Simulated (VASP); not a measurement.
# GaP, energy and pressure at two fixed cells: which settings are enough?

GaP, R3m (no. 160), 2 atoms in the cell. LDA (VWN5); PAW potentials Ga_d, P (LDA set). VASP 6.6.1.

Wanted: energy difference within 1 meV/atom; pressure within 0.1 GPa; forces within 0.005 eV/Å; gap on the mesh within 0.01 eV.

Second cell: the given cell, volume scaled by 1.03.

The series start from ENCUT (eV): 520; k mesh: 5 x 5 x 5; PREC and ADDGRID: Accurate; LASPH: yes; EDIFF (eV): 1e-7; ALGO and mixing: Normal; LREAL: no; GGA_COMPAT: no. Each series keeps the choices made before it, and each single choice may use up half of a tolerance. Times cover all steps of a run.

## ENCUT (eV)

| ENCUT (eV) | Energy difference (meV/atom) | Pressure (GPa) | Forces, largest deviation (eV/Å) | Gap on the mesh (eV) | Time (s) |
|---|---|---|---|---|---|
| 300 | 8.0 | -2.81 | 0.0002 | 1.344 | 3.7 |
| 350 | 8.1 | -2.80 | 0.0001 | 1.342 | 3.6 |
| 400 | 8.2 | -2.85 | 0.0000 | 1.341 | 5.7 |
| 450 | 8.1 | -2.73 | 0.0001 | 1.342 | 5.7 |
| 520 | 8.1 | -2.65 | 0.0001 | 1.342 | 7.2 |
| 600 | 8.1 | -2.67 | 0.0000 | 1.342 | 6.2 |
| 700 | 8.1 | -2.65 | 0.0000 | 1.342 | 9.5 |
| 800 (reference) | 8.1 | -2.64 | 0.0000 | 1.342 | 9.5 |

## k mesh

| k mesh | Energy difference (meV/atom) | Pressure (GPa) | Forces, largest deviation (eV/Å) | Gap on the mesh (eV) | Time (s) |
|---|---|---|---|---|---|
| 3 x 3 x 3 | 2.9 | -1.26 | 0.0124 | 1.422 | 4.2 |
| 4 x 4 x 4 | 7.0 | -2.36 | 0.0050 | 1.341 | 5.9 |
| 5 x 5 x 5 | 8.1 | -2.65 | 0.0021 | 1.342 | 7.2 |
| 7 x 7 x 7 | 8.5 | -2.75 | 0.0004 | 1.338 | 12 |
| 10 x 10 x 10 (reference) | 8.5 | -2.75 | 0.0000 | 1.357 | 27 |

## PREC and ADDGRID

| PREC and ADDGRID | Energy difference (meV/atom) | Pressure (GPa) | Forces, largest deviation (eV/Å) | Gap on the mesh (eV) | Time (s) |
|---|---|---|---|---|---|
| Low | 8.7 | -2.81 | 0.0007 | 1.357 | 13 |
| Normal | 8.5 | -2.75 | 0.0000 | 1.357 | 13 |
| Accurate | 8.5 | -2.75 | 0.0000 | 1.357 | 27 |
| Accurate, ADDGRID (reference) | 8.5 | -2.75 | 0.0000 | 1.357 | 46 |

## LASPH

| LASPH | Energy difference (meV/atom) | Pressure (GPa) | Forces, largest deviation (eV/Å) | Gap on the mesh (eV) | Time (s) |
|---|---|---|---|---|---|
| no | 8.5 | -2.75 | 0.0000 | 1.357 | 16 |
| yes (reference) | 8.5 | -2.75 | 0.0000 | 1.357 | 13 |

## EDIFF (eV)

| EDIFF (eV) | Energy difference (meV/atom) | Pressure (GPa) | Forces, largest deviation (eV/Å) | Gap on the mesh (eV) | Time (s) |
|---|---|---|---|---|---|
| 0.0001 | 8.5 | -3.42 | 0.0003 | 1.355 | 12 |
| 1e-5 | 8.5 | -2.42 | 0.0001 | 1.357 | 13 |
| 1e-6 | 8.5 | -2.78 | 0.0000 | 1.357 | 15 |
| 1e-7 | 8.5 | -2.75 | 0.0000 | 1.357 | 16 |
| 1e-8 (reference) | 8.5 | -2.75 | 0.0000 | 1.357 | 17 |

## ALGO and mixing

| ALGO and mixing | Energy difference (meV/atom) | Pressure (GPa) | Forces, largest deviation (eV/Å) | Gap on the mesh (eV) | Time (s) |
|---|---|---|---|---|---|
| Normal | 8.5 | -2.78 | 0.0000 | 1.357 | 15 |
| Fast | 8.5 | -2.79 | 0.0001 | 1.357 | 18 |
| All | 8.5 | -2.76 | 0.0000 | 1.357 | 18 |
| Damped, TIME 0.4 | 8.5 | -2.76 | 0.0000 | 1.357 | 19 |

## LREAL

| LREAL | Energy difference (meV/atom) | Pressure (GPa) | Forces, largest deviation (eV/Å) | Gap on the mesh (eV) | Time (s) |
|---|---|---|---|---|---|
| no | 8.5 | -2.78 | 0.0000 | 1.357 | 15 |
| Auto | 8.4 | -2.61 | 0.0022 | 1.357 | 20 |

## GGA_COMPAT

| GGA_COMPAT | Energy difference (meV/atom) | Pressure (GPa) | Forces, largest deviation (eV/Å) | Gap on the mesh (eV) | Time (s) |
|---|---|---|---|---|---|
| no | 8.5 | -2.78 | 0.0000 | 1.357 | 15 |
| yes | 8.5 | -2.78 | 0.0000 | 1.357 | 14 |

## Question

The rows run from the loosest to the tightest (no order: ALGO and mixing, LREAL, GGA_COMPAT). For each series: choose the loosest value from which every tighter one stays within half of the tolerance; where there is no order, keep the first row unless others stay within half of the tolerance and take at least 30 % less time, and then take the fastest.

## Answer

- ENCUT (eV): 520
- k mesh: 10 x 10 x 10, the tightest run, since the next looser one is off by more than half of the tolerance (convergence isn't shown beyond it)
- PREC and ADDGRID: Normal
- LASPH: no
- EDIFF (eV): 1e-6
- ALGO and mixing: Normal
- LREAL: no
- GGA_COMPAT: no

## All choices together

| Input | Energy difference (meV/atom) | Pressure (GPa) | Forces, largest deviation (eV/Å) | Gap on the mesh (eV) | Time (s) |
|---|---|---|---|---|---|
| program defaults, coarse mesh (naive) | 6.9 | -2.53 | 0.0051 | 1.342 | 1.7 |
| chosen settings | 8.5 | -2.78 | 0.0001 | 1.357 | 15 |
| reference settings throughout | 8.5 | -2.74 | 0.0000 | 1.357 | 75 |

The chosen settings stay within the tolerance of the reference run, but the reference itself isn't shown to be converged in: k mesh.

Values of the reference run: Forces: 0.3033, 0.3033, 0.3033, -0.3033, -0.3033, -0.3033 eV/Å.

## The input

INCAR:
```
SYSTEM = GaP
PREC     = Normal         ! precision mode
ENCUT    = 520            ! plane-wave cutoff, eV
EDIFF    = 1E-6           ! SCF threshold, eV
ISMEAR   = 0              ! smearing method
SIGMA    = 0.02           ! smearing width, eV
LREAL    = .FALSE.        ! projectors in reciprocal space
LASPH    = .FALSE.        ! aspherical terms in the spheres
GGA_COMPAT= .FALSE.      
ALGO     = Normal         ! electronic algorithm
NELM     = 150            ! most SCF steps
ISIF     = 2              ! what is computed and relaxed
LWAVE    = .FALSE.        ! write WAVECAR
LCHARG   = .FALSE.        ! write CHGCAR
GGA      = VW             ! functional
NBANDS   = 16             ! bands
KPAR     = 2             
```

KPOINTS:
```
Automatic mesh
0
Gamma
  10 10 10
  0 0 0
```

POSCAR.step1:
```
GaP
1.0
    0.0000000000      2.7522344282      2.7522344282
    2.7522344282      0.0000000000      2.7522344282
    2.7522344282      2.7522344282      0.0000000000
Ga P
1 1
Direct
    0.0000000000      0.0000000000      0.0000000000
    0.7500000000      0.7500000000      0.7500000000
```

POSCAR.step2:
```
GaP
1.0
    0.0000000000      2.7252500000      2.7252500000
    2.7252500000      0.0000000000      2.7252500000
    2.7252500000      2.7252500000      0.0000000000
Ga P
1 1
Direct
    0.0000000000      0.0000000000      0.0000000000
    0.7552963100      0.7552963100      0.7552963100
```

Commands (each step's output is kept before the next begins):
```
cat potpaw_LDA.64/Ga_d/POTCAR potpaw_LDA.64/P/POTCAR > POTCAR
cp POSCAR.step1 POSCAR
mpirun -np 2 vasp_std > vasp.out
rm WAVECAR CHG
cp POSCAR.step2 POSCAR
mpirun -np 2 vasp_std > vasp.out
```

Limits: One atom is displaced by 0.05 Å on purpose; pressure, forces and gap belong to that cell (POSCAR.step2), and the energy difference is that of POSCAR.step1 less this one, displacement or strain included.

The chosen input took VASP 6.6.1 15 s on 2 cores (Intel Xeon Platinum 8559C (Emerald Rapids)), a shared host.

## An input that fails: cutoff far too low

It runs to its end, but against the unchanged starting input it is off by 35.6 meV/atom in the energy difference, 232.83 GPa in the pressure, 0.0164 eV/Å in the forces, 0.006 eV in the gap on the mesh.

Changes against the starting input:
```
(all steps)
- ENCUT = 520
+ ENCUT = 150
```
